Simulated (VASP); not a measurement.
# MnAs: structure and properties in VASP, part 13 of 13

Aim: relax MnAs with LDA + U, compute its properties on that cell and hold them against experiment. The start is a computed cell from the Materials Project.

VASP 6.6.1, plane waves and PAW; the level of theory is named at each step.

Still holding for the runs below: The magnetic order is the lowest of the few collinear ones that converged above; longer or canted patterns were not tried. The k-mesh is coarse for a metal. A U on the itinerant d states of such a compound is hard to justify; it moves the bands at the Fermi level and favours large moments.

So far, largest spin moment in the PAW sphere (μB): step 2 (magnetic order: ferromagnetic) 4.17; step 6 (magnetic order: antiferromagnetic, q = (1/2, 1/2, 0)) 4.12; step 8 (relaxing cell and atoms (LDA + U)) 4.21; step 14 (volume scan with LDA + U, volume scale 0.94) 4.14; step 15 (volume scan with LDA + U, volume scale 0.96) 4.17.

## Step 16: Volume scan with LDA + U, volume scale 0.98

Level of this step: LDA, DFT+U (Mn d 5 eV), spin-polarised from a ferromagnetic start; plane waves and PAW (Mn_pv, As) (VASP).

INCAR

```
SYSTEM = MnAs
PREC = Accurate
ENCUT = 400
EDIFF = 1E-06
NELM = 100
ISMEAR = 0
SIGMA = 0.05
LREAL = .FALSE.
ALGO = Normal
GGA = CA
NBANDS = 31
ISPIN = 2
MAGMOM = 4.215 4.215 -0.221 -0.221
LDAU = .TRUE.
LDAUTYPE = 2
LDAUL = 2 -1
LDAUU = 5 0
LDAUJ = 0 0
LDAUPRINT = 1
LASPH = .TRUE.
LMAXMIX = 4
LORBIT = 11
LWAVE = .FALSE.
LCHARG = .FALSE.
KPAR = 8
ISIF = 2
```

POSCAR

```
MnAs
1.0
    3.7315713044      0.0000000000      0.0000000000
   -1.8657856522      3.2316355456      0.0000000000
    0.0000000000      0.0000000000      5.8425556984
Mn As
2 2
Direct
    0.0000000000      0.0000000000      0.0000000000
    0.0000000000      0.0000000000      0.5000000000
    0.6666666700      0.3333333300      0.7500000000
    0.3333333300      0.6666666700      0.2500000000
```

KPOINTS

```
Automatic mesh
0
Gamma
8 8 5
0 0 0
```

Potentials, in the order of the species: Mn_pv and As (LDA family, release 64).

Launch:

```sh
mpirun -np 8 vasp_std
```

Log:

```text
[... set-up lines as in an earlier step ...]
 entering main loop
       N       E                     dE             d eps       ncg     rms          rms(c)
DAV:   1     0.311407004079E+03    0.31141E+03   -0.16794E+04  4040   0.102E+03
DAV:   2    -0.777121146160E+01   -0.31918E+03   -0.30334E+03  3839   0.324E+02
DAV:   3    -0.249210598834E+02   -0.17150E+02   -0.16868E+02  4449   0.846E+01
DAV:   4    -0.251795720358E+02   -0.25851E+00   -0.25826E+00  3979   0.104E+01
[...]
DAV:  13    -0.253334889251E+02   -0.20295E-04   -0.63611E-05  4310   0.368E-02    0.226E-02
DAV:  14    -0.253334903605E+02   -0.14353E-05   -0.47712E-06  4077   0.146E-02    0.914E-03
DAV:  15    -0.253334895604E+02    0.80002E-06   -0.18298E-06  3234   0.802E-03
   1 F= -.25333490E+02 E0= -.25332566E+02  d E =-.184646E-02  mag=     8.0388
```

It took 20 s on 8 MPI ranks of Intel Xeon Platinum 8375C at 2.90GHz (Ice Lake), shared host; peak memory 1.6 GiB.

From OUTCAR (step 16):

```text
  Total        0.7784850      0.7784850      0.7789100      0.0000000      0.0000000      0.0000000
  in kB       17.7028760     17.7028760     17.7125413      0.0000000      0.0000000      0.0000000
  external PRESSURE =      17.7060977 kB  Pullay stress =       0.0000000 kB

 POSITION                                       TOTAL-FORCE (eV/Angst)
 -----------------------------------------------------------------------------------
      0.00000      0.00000      0.00000        -0.000000      0.000000     -0.000000
      0.00000      0.00000      2.92128         0.000000      0.000000     -0.000000
      1.86579      1.07721      4.38192        -0.000000      0.000000      0.000000
     -0.00000      2.15442      1.46064         0.000000     -0.000000     -0.000000
 -----------------------------------------------------------------------------------
    total drift:                                0.000000     -0.000000      0.000000

  FREE ENERGIE OF THE ION-ELECTRON SYSTEM (eV)
  ---------------------------------------------------
  free  energy   TOTEN  =       -25.3334895604 eV

  energy  without entropy=      -25.3316431036  energy(sigma->0) =      -25.33256633

 magnetization (x)
# of ion       s       p       d       tot
------------------------------------------
    1        0.038   0.024   4.132   4.194
    2        0.038   0.024   4.132   4.194
    3        0.017  -0.239   0.009  -0.213
    4        0.017  -0.239   0.009  -0.213
--------------------------------------------------
tot          0.110  -0.430   8.283   7.962

[... 1 part as in an earlier step ...]

[... 2 further parts left out ...]
[key lines of the parts left out:]
E-fermi :   6.5706
```

The pressure falls from 3.75 to 1.77 GPa.

The run ends at a pressure of 1.77 GPa.

## Step 17: Volume scan with LDA + U, volume scale 1

INCAR is that of step 16.

POSCAR

```
MnAs
1.0
    3.7567853889      0.0000000000      0.0000000000
   -1.8783926944      3.2534715833      0.0000000000
    0.0000000000      0.0000000000      5.8820336236
Mn As
2 2
Direct
    0.0000000000      0.0000000000      0.0000000000
    0.0000000000      0.0000000000      0.5000000000
    0.6666666700      0.3333333300      0.7500000000
    0.3333333300      0.6666666700      0.2500000000
```

KPOINTS is that of step 16.

Launch:

```sh
mpirun -np 8 vasp_std
```

Log:

```text
[... set-up lines as in an earlier step ...]
 entering main loop
       N       E                     dE             d eps       ncg     rms          rms(c)
DAV:   1     0.304421711600E+03    0.30442E+03   -0.16717E+04  4064   0.101E+03
DAV:   2    -0.818942621629E+01   -0.31261E+03   -0.29714E+03  3832   0.320E+02
DAV:   3    -0.248983718253E+02   -0.16709E+02   -0.16456E+02  4444   0.833E+01
DAV:   4    -0.251574772495E+02   -0.25911E+00   -0.25872E+00  3965   0.103E+01
[...]
DAV:  13    -0.253463481374E+02   -0.19436E-04   -0.61511E-05  4295   0.355E-02    0.234E-02
DAV:  14    -0.253463497937E+02   -0.16564E-05   -0.41867E-06  4126   0.143E-02    0.909E-03
DAV:  15    -0.253463490580E+02    0.73572E-06   -0.17408E-06  3115   0.739E-03
   1 F= -.25346349E+02 E0= -.25345529E+02  d E =-.164066E-02  mag=     8.0541
```

Run time: 18 s. Hardware: 8 MPI ranks; peak memory 1.7 GiB; 2.3 min of CPU time.

OUTCAR, selected parts (step 17):

```text
  Total        0.0014074      0.0014074      0.0062197      0.0000000      0.0000000      0.0000000
  in kB        0.0313652      0.0313652      0.1386072      0.0000000      0.0000000      0.0000000
  external PRESSURE =       0.0671125 kB  Pullay stress =       0.0000000 kB

 POSITION                                       TOTAL-FORCE (eV/Angst)
 -----------------------------------------------------------------------------------
      0.00000      0.00000      0.00000        -0.000000     -0.000000     -0.000000
      0.00000      0.00000      2.94102        -0.000000     -0.000000     -0.000000
      1.87839      1.08449      4.41153        -0.000000      0.000000      0.000000
     -0.00000      2.16898      1.47051         0.000000     -0.000000     -0.000000
 -----------------------------------------------------------------------------------
    total drift:                               -0.000000     -0.000000      0.000000

  FREE ENERGIE OF THE ION-ELECTRON SYSTEM (eV)
  ---------------------------------------------------
  free  energy   TOTEN  =       -25.3463490580 eV

  energy  without entropy=      -25.3447083948  energy(sigma->0) =      -25.34552873

 magnetization (x)
# of ion       s       p       d       tot
------------------------------------------
    1        0.039   0.023   4.153   4.215
    2        0.039   0.023   4.153   4.215
    3        0.016  -0.246   0.009  -0.221
    4        0.016  -0.246   0.009  -0.221
--------------------------------------------------
tot          0.110  -0.445   8.325   7.989

[... 2 parts as in an earlier step ...]

[... 1 further part left out ...]
[key lines of the parts left out:]
E-fermi :   6.3348
```

Spin moment in the PAW sphere by atom:

```csv
atom,spin moment in the PAW sphere (μB)
Mn1,4.21
Mn2,4.21
As3,-0.22
As4,-0.22
```

The pressure falls from 1.77 to 0.01 GPa.

The run ends at a pressure of 0.01 GPa.

## Step 18: Volume scan with LDA + U, volume scale 1.02

INCAR is that of step 17.

POSCAR

```
MnAs
1.0
    3.7816654874      0.0000000000      0.0000000000
   -1.8908327437      3.2750183807      0.0000000000
    0.0000000000      0.0000000000      5.9209886239
Mn As
2 2
Direct
    0.0000000000      0.0000000000      0.0000000000
    0.0000000000      0.0000000000      0.5000000000
    0.6666666700      0.3333333300      0.7500000000
    0.3333333300      0.6666666700      0.2500000000
```

KPOINTS is that of step 17.

Launch:

```sh
mpirun -np 8 vasp_std
```

Log:

```text
[... set-up lines as in an earlier step ...]
 entering main loop
       N       E                     dE             d eps       ncg     rms          rms(c)
DAV:   1     0.305380769293E+03    0.30538E+03   -0.16826E+04  4040   0.101E+03
DAV:   2    -0.790517862537E+01   -0.31329E+03   -0.29847E+03  3846   0.320E+02
DAV:   3    -0.248467624762E+02   -0.16942E+02   -0.16647E+02  4414   0.833E+01
DAV:   4    -0.251203976161E+02   -0.27364E+00   -0.27323E+00  4014   0.104E+01
[...]
DAV:  13    -0.253440238190E+02   -0.18237E-04   -0.57001E-05  4310   0.338E-02    0.224E-02
DAV:  14    -0.253440254172E+02   -0.15981E-05   -0.36206E-06  3998   0.137E-02    0.836E-03
DAV:  15    -0.253440246024E+02    0.81473E-06   -0.16984E-06  2947   0.730E-03
   1 F= -.25344025E+02 E0= -.25343273E+02  d E =-.150243E-02  mag=     8.0577
```

Elapsed: 22 s, on 8 MPI ranks; peak memory 1.8 GiB; 2.8 min of CPU time.

From OUTCAR (step 18):

```text
  Total       -0.7518920     -0.7518920     -0.7455573      0.0000000      0.0000000      0.0000000
  in kB      -16.4276323    -16.4276323    -16.2892296      0.0000000      0.0000000      0.0000000
  external PRESSURE =     -16.3814981 kB  Pullay stress =       0.0000000 kB

 POSITION                                       TOTAL-FORCE (eV/Angst)
 -----------------------------------------------------------------------------------
      0.00000      0.00000      0.00000        -0.000000      0.000000      0.000000
      0.00000      0.00000      2.96049        -0.000000      0.000000      0.000000
      1.89083      1.09167      4.44074        -0.000000      0.000000     -0.000000
     -0.00000      2.18335      1.48025         0.000000     -0.000000      0.000000
 -----------------------------------------------------------------------------------
    total drift:                               -0.000000     -0.000000      0.000000

  FREE ENERGIE OF THE ION-ELECTRON SYSTEM (eV)
  ---------------------------------------------------
  free  energy   TOTEN  =       -25.3440246024 eV

  energy  without entropy=      -25.3425221709  energy(sigma->0) =      -25.34327339

 magnetization (x)
# of ion       s       p       d       tot
------------------------------------------
    1        0.039   0.022   4.172   4.233
    2        0.039   0.022   4.172   4.233
    3        0.016  -0.253   0.008  -0.229
    4        0.016  -0.253   0.008  -0.229
--------------------------------------------------
tot          0.109  -0.461   8.361   8.009

[... 1 part as in an earlier step ...]

[... 2 further parts left out ...]
[key lines of the parts left out:]
E-fermi :   6.1062
```

The pressure falls from 0.01 to -1.64 GPa.

The run ends at a pressure of -1.64 GPa.

## Step 19: Volume scan with LDA + U, volume scale 1.04

INCAR is that of step 18.

POSCAR

```
MnAs
1.0
    3.8062224449      0.0000000000      0.0000000000
   -1.9031112224      3.2962853297      0.0000000000
    0.0000000000      0.0000000000      5.9594376793
Mn As
2 2
Direct
    0.0000000000      0.0000000000      0.0000000000
    0.0000000000      0.0000000000      0.5000000000
    0.6666666700      0.3333333300      0.7500000000
    0.3333333300      0.6666666700      0.2500000000
```

KPOINTS is that of step 18.

Launch:

```sh
mpirun -np 8 vasp_std
```

Log:

```text
[... set-up lines as in an earlier step ...]
 entering main loop
       N       E                     dE             d eps       ncg     rms          rms(c)
DAV:   1     0.301458998988E+03    0.30146E+03   -0.16788E+04  4088   0.100E+03
DAV:   2    -0.812786723413E+01   -0.30959E+03   -0.29449E+03  3832   0.316E+02
DAV:   3    -0.248104529911E+02   -0.16683E+02   -0.16416E+02  4465   0.823E+01
DAV:   4    -0.250710919639E+02   -0.26064E+00   -0.26032E+00  3944   0.103E+01
[...]
DAV:  13    -0.253276592405E+02   -0.16824E-04   -0.53579E-05  4302   0.323E-02    0.230E-02
DAV:  14    -0.253276610883E+02   -0.18478E-05   -0.31150E-06  4072   0.138E-02    0.810E-03
DAV:  15    -0.253276602711E+02    0.81720E-06   -0.17832E-06  3096   0.722E-03
   1 F= -.25327660E+02 E0= -.25326895E+02  d E =-.153071E-02  mag=     8.0609
```

Run time: 21 s. Hardware: 8 MPI ranks; peak memory 1.8 GiB.

OUTCAR, selected parts (step 19):

```text
  Total       -1.4587747     -1.4587747     -1.4460376     -0.0000000      0.0000000      0.0000000
  in kB      -31.2589625    -31.2589625    -30.9860279     -0.0000000      0.0000000      0.0000000
  external PRESSURE =     -31.1679843 kB  Pullay stress =       0.0000000 kB

 POSITION                                       TOTAL-FORCE (eV/Angst)
 -----------------------------------------------------------------------------------
      0.00000      0.00000      0.00000        -0.000000      0.000000     -0.000000
      0.00000      0.00000      2.97972        -0.000000      0.000000     -0.000000
      1.90311      1.09876      4.46958         0.000000      0.000000     -0.000000
     -0.00000      2.19752      1.48986        -0.000000     -0.000000      0.000000
 -----------------------------------------------------------------------------------
    total drift:                               -0.000000     -0.000000      0.000000

  FREE ENERGIE OF THE ION-ELECTRON SYSTEM (eV)
  ---------------------------------------------------
  free  energy   TOTEN  =       -25.3276602711 eV

  energy  without entropy=      -25.3261295591  energy(sigma->0) =      -25.32689492

 magnetization (x)
# of ion       s       p       d       tot
------------------------------------------
    1        0.039   0.021   4.190   4.250
    2        0.039   0.021   4.190   4.250
    3        0.015  -0.259   0.008  -0.237
    4        0.015  -0.259   0.008  -0.237
--------------------------------------------------
tot          0.108  -0.476   8.395   8.028

[... 1 part as in an earlier step ...]

[... 2 further parts left out ...]
[key lines of the parts left out:]
E-fermi :   5.8870
```

Spin moment in the PAW sphere by atom:

```csv
atom,spin moment in the PAW sphere (μB)
Mn1,4.25
Mn2,4.25
As3,-0.24
As4,-0.24
```

The pressure falls from -1.64 to -3.12 GPa.

The run ends at a pressure of -3.12 GPa.

## Step 20: Volume scan with LDA + U, volume scale 1.06

A prediction first. A parabola through the 6 pressures of evenly scaled cells so far, P = 0.02 -85.1 t +119 t² GPa with t = ln(V/V₁) and V₁ the volume at scale 1, gives -4.53 GPa at t = +0.0583.

INCAR is that of step 19.

POSCAR

```
MnAs
1.0
    3.8304665536      0.0000000000      0.0000000000
   -1.9152332768      3.3172813437      0.0000000000
    0.0000000000      0.0000000000      5.9973969045
Mn As
2 2
Direct
    0.0000000000      0.0000000000      0.0000000000
    0.0000000000      0.0000000000      0.5000000000
    0.6666666700      0.3333333300      0.7500000000
    0.3333333300      0.6666666700      0.2500000000
```

KPOINTS is that of step 19.

Launch:

```sh
mpirun -np 8 vasp_std
```

Log:

```text
[... set-up lines as in an earlier step ...]
 entering main loop
       N       E                     dE             d eps       ncg     rms          rms(c)
DAV:   1     0.302331040780E+03    0.30233E+03   -0.16779E+04  4088   0.997E+02
DAV:   2    -0.807131685588E+01   -0.31040E+03   -0.29572E+03  3853   0.316E+02
DAV:   3    -0.247490217955E+02   -0.16678E+02   -0.16412E+02  4436   0.824E+01
DAV:   4    -0.250111340823E+02   -0.26211E+00   -0.26194E+00  3973   0.102E+01
[...]
DAV:  13    -0.252984189451E+02   -0.16025E-04   -0.47760E-05  4305   0.304E-02    0.229E-02
DAV:  14    -0.252984208955E+02   -0.19504E-05   -0.26910E-06  3984   0.137E-02    0.753E-03
DAV:  15    -0.252984200835E+02    0.81201E-06   -0.17682E-06  2954   0.737E-03
   1 F= -.25298420E+02 E0= -.25297614E+02  d E =-.161253E-02  mag=     8.0658
```

The job ended after 18 s (8 MPI ranks; peak memory 1.8 GiB).

From OUTCAR (step 20):

```text
  Total       -2.1179858     -2.1179858     -2.0952624      0.0000000     -0.0000000      0.0000000
  in kB      -44.5283751    -44.5283751    -44.0506416      0.0000000     -0.0000000      0.0000000
  external PRESSURE =     -44.3691306 kB  Pullay stress =       0.0000000 kB

 POSITION                                       TOTAL-FORCE (eV/Angst)
 -----------------------------------------------------------------------------------
      0.00000      0.00000      0.00000         0.000000     -0.000000     -0.000000
      0.00000      0.00000      2.99870         0.000000     -0.000000     -0.000000
      1.91523      1.10576      4.49805        -0.000000      0.000000      0.000000
     -0.00000      2.21152      1.49935         0.000000     -0.000000      0.000000
 -----------------------------------------------------------------------------------
    total drift:                               -0.000000     -0.000000      0.000000

  FREE ENERGIE OF THE ION-ELECTRON SYSTEM (eV)
  ---------------------------------------------------
  free  energy   TOTEN  =       -25.2984200835 eV

  energy  without entropy=      -25.2968075509  energy(sigma->0) =      -25.29761382

 magnetization (x)
# of ion       s       p       d       tot
------------------------------------------
    1        0.039   0.021   4.207   4.267
    2        0.039   0.021   4.207   4.267
    3        0.014  -0.265   0.007  -0.243
    4        0.014  -0.265   0.007  -0.243
--------------------------------------------------
tot          0.107  -0.489   8.429   8.047

[... 1 part as in an earlier step ...]

[... 2 further parts left out ...]
[key lines of the parts left out:]
E-fermi :   5.6770
```

The pressure falls from -3.12 to -4.44 GPa. The parabola predicted -4.53 GPa, -0.10 GPa off.

## Step 21: The series together

Times are for 8 MPI ranks of Intel Xeon Platinum 8375C at 2.90GHz (Ice Lake), shared host. Results by setting:

```csv
no.,volume scale,energy above the lowest point (meV/atom),pressure (GPa),time,memory (GiB)
1,0.94,22.85,5.708,13 s,1.6
2,0.96,10.8,3.751,18 s,1.6
3,0.98,3.24,1.771,20 s,1.6
4,1,0,0.006711,18 s,1.7
5,1.02,0.56,-1.638,22 s,1.8
6,1.04,4.66,-3.117,21 s,1.8
7,1.06,11.98,-4.437,18 s,1.8
```

## Step 22: Fit for LDA + U

This step: Birch-Murnaghan fit, LDA, DFT+U (Mn d 5 eV); plane waves and PAW (VASP 6.6.1).

This step runs nothing: it gathers the runs above.

Numbers from this step:

```
pressure derivative of the bulk modulus : 3.425
r.m.s. error of the fit                 : 1.98e-5 eV/atom
minimum inside the sampled range        : yes
bulk modulus                            : 83.81 GPa
equilibrium volume of the fit           : 18.10 Å³/atom
```

Energy above the fitted minimum against volume:

```csv
volume (Å³/atom),energy above the fitted minimum (eV/atom)
16.895,0.0231
17.255,0.0110
17.614,0.00347
17.973,2.3e-4
18.333,7.9e-4
18.692,0.00489
19.052,0.0122
```

The fitted volume lies +0.69 % from the relaxed one. At a finite cutoff and mesh the minimum of the energy and the zero of the stress don't quite coincide, and the relaxation stops at a threshold.

## Step 23: Outcome

| Item | Value |
| --- | --- |
| relaxed volume | 17.97 Å³/atom |
| relaxed conventional cell a, b, c | 3.757, 3.757, 5.882 Å; angles 90.0, 90.0, 120.0° |
| space group after relaxing, within 0.02 Å | P6_3/mmc (No. 194) |
| moment of the cell (12×12×7 mesh) | 8.05 μB |
| largest site moment (12×12×7 mesh) | 4.21 μB on Mn1 |
| band gap | none, a metal |
| DOS at the Fermi level | 0.996 states/eV/cell |
| highest zone-centre mode | 253 cm⁻¹ |
| bulk modulus from the fit | 83.8 GPa |
| volume from the fit | 18.1 Å³/atom |

With LDA + U, MnAs relaxes to 17.97 Å³/atom in space group P6_3/mmc, comes out as a metal, keeps moments of up to 4.21 μB (12×12×7 mesh) and has a bulk modulus of 83.8 GPa. Of 5 collinear starts at LDA + U, the lowest ends ferromagnetic. Bands along the symmetry lines (LDA + U), spin up: Of the bands kept, 5 cross the Fermi level on this path. Bands along the symmetry lines (LDA + U), spin down: Of the bands kept, 3 cross the Fermi level on this path. Vibrations at Γ (LDA + U): The highest mode in this list at Γ, 253.0 cm⁻¹, is mostly motion of Mn (100 % of the kinetic energy). Spin-orbit coupling is left out; it would split some degenerate bands. The k-sampling is coarse for a metal, so the Fermi level, moments, pressures and the shape of the cell carry errors. Only a few collinear orders were tried, on the cell as listed. Modes at Γ alone can't show that the crystal is stable at other wave vectors. In such a metal, moments, volume and the states at the Fermi level hinge on the chosen U. No search among competing phases was made, and a listed structure need not be the one stable at ambient conditions. All values are for a static lattice at zero temperature.

Calculation against experiment:

```
                                            quantity  measured      LDA, DFT+U
                              lattice constant a (Å)   3.72132  3.757 (+1.0 %)
                              lattice constant c (Å)   5.70548  5.882 (+3.1 %)
moment of Mn (spin moment of the cell, by atom) (μB)       3.4  4.02 (+18.3 %)
```

Measured values from pmc:11337163 (2024) and arxiv:2408.07781 (2024).

**Verdict.** The lattice constant a is off by +1.0 %. The lattice constant c is off by +3.1 %. The moment of Mn is off by +18.3 %. For lattice constants the calculation has a static lattice, without zero-point motion or thermal expansion (measured at up to 298 K).

[Lines on the potential files, build, host, timing and source positions are cut from VASP's logs without a mark.]

[Logs are printed without paths, hosts, clocks, repeated set-up lines and the standing remarks that a program may print on its own settings, such as how far it seeks lower states.]

[Hosts, paths, dates, database ids (printed as entryN), source tags and the programs' standing remarks are cut or masked in the printed files.]

[A measured line is paired with the nearest computed mode of its activity, which favours agreement.]

[In band tables of VASP the shares of atoms and orbitals are scaled to a sum of 1 inside the atoms' spheres.]
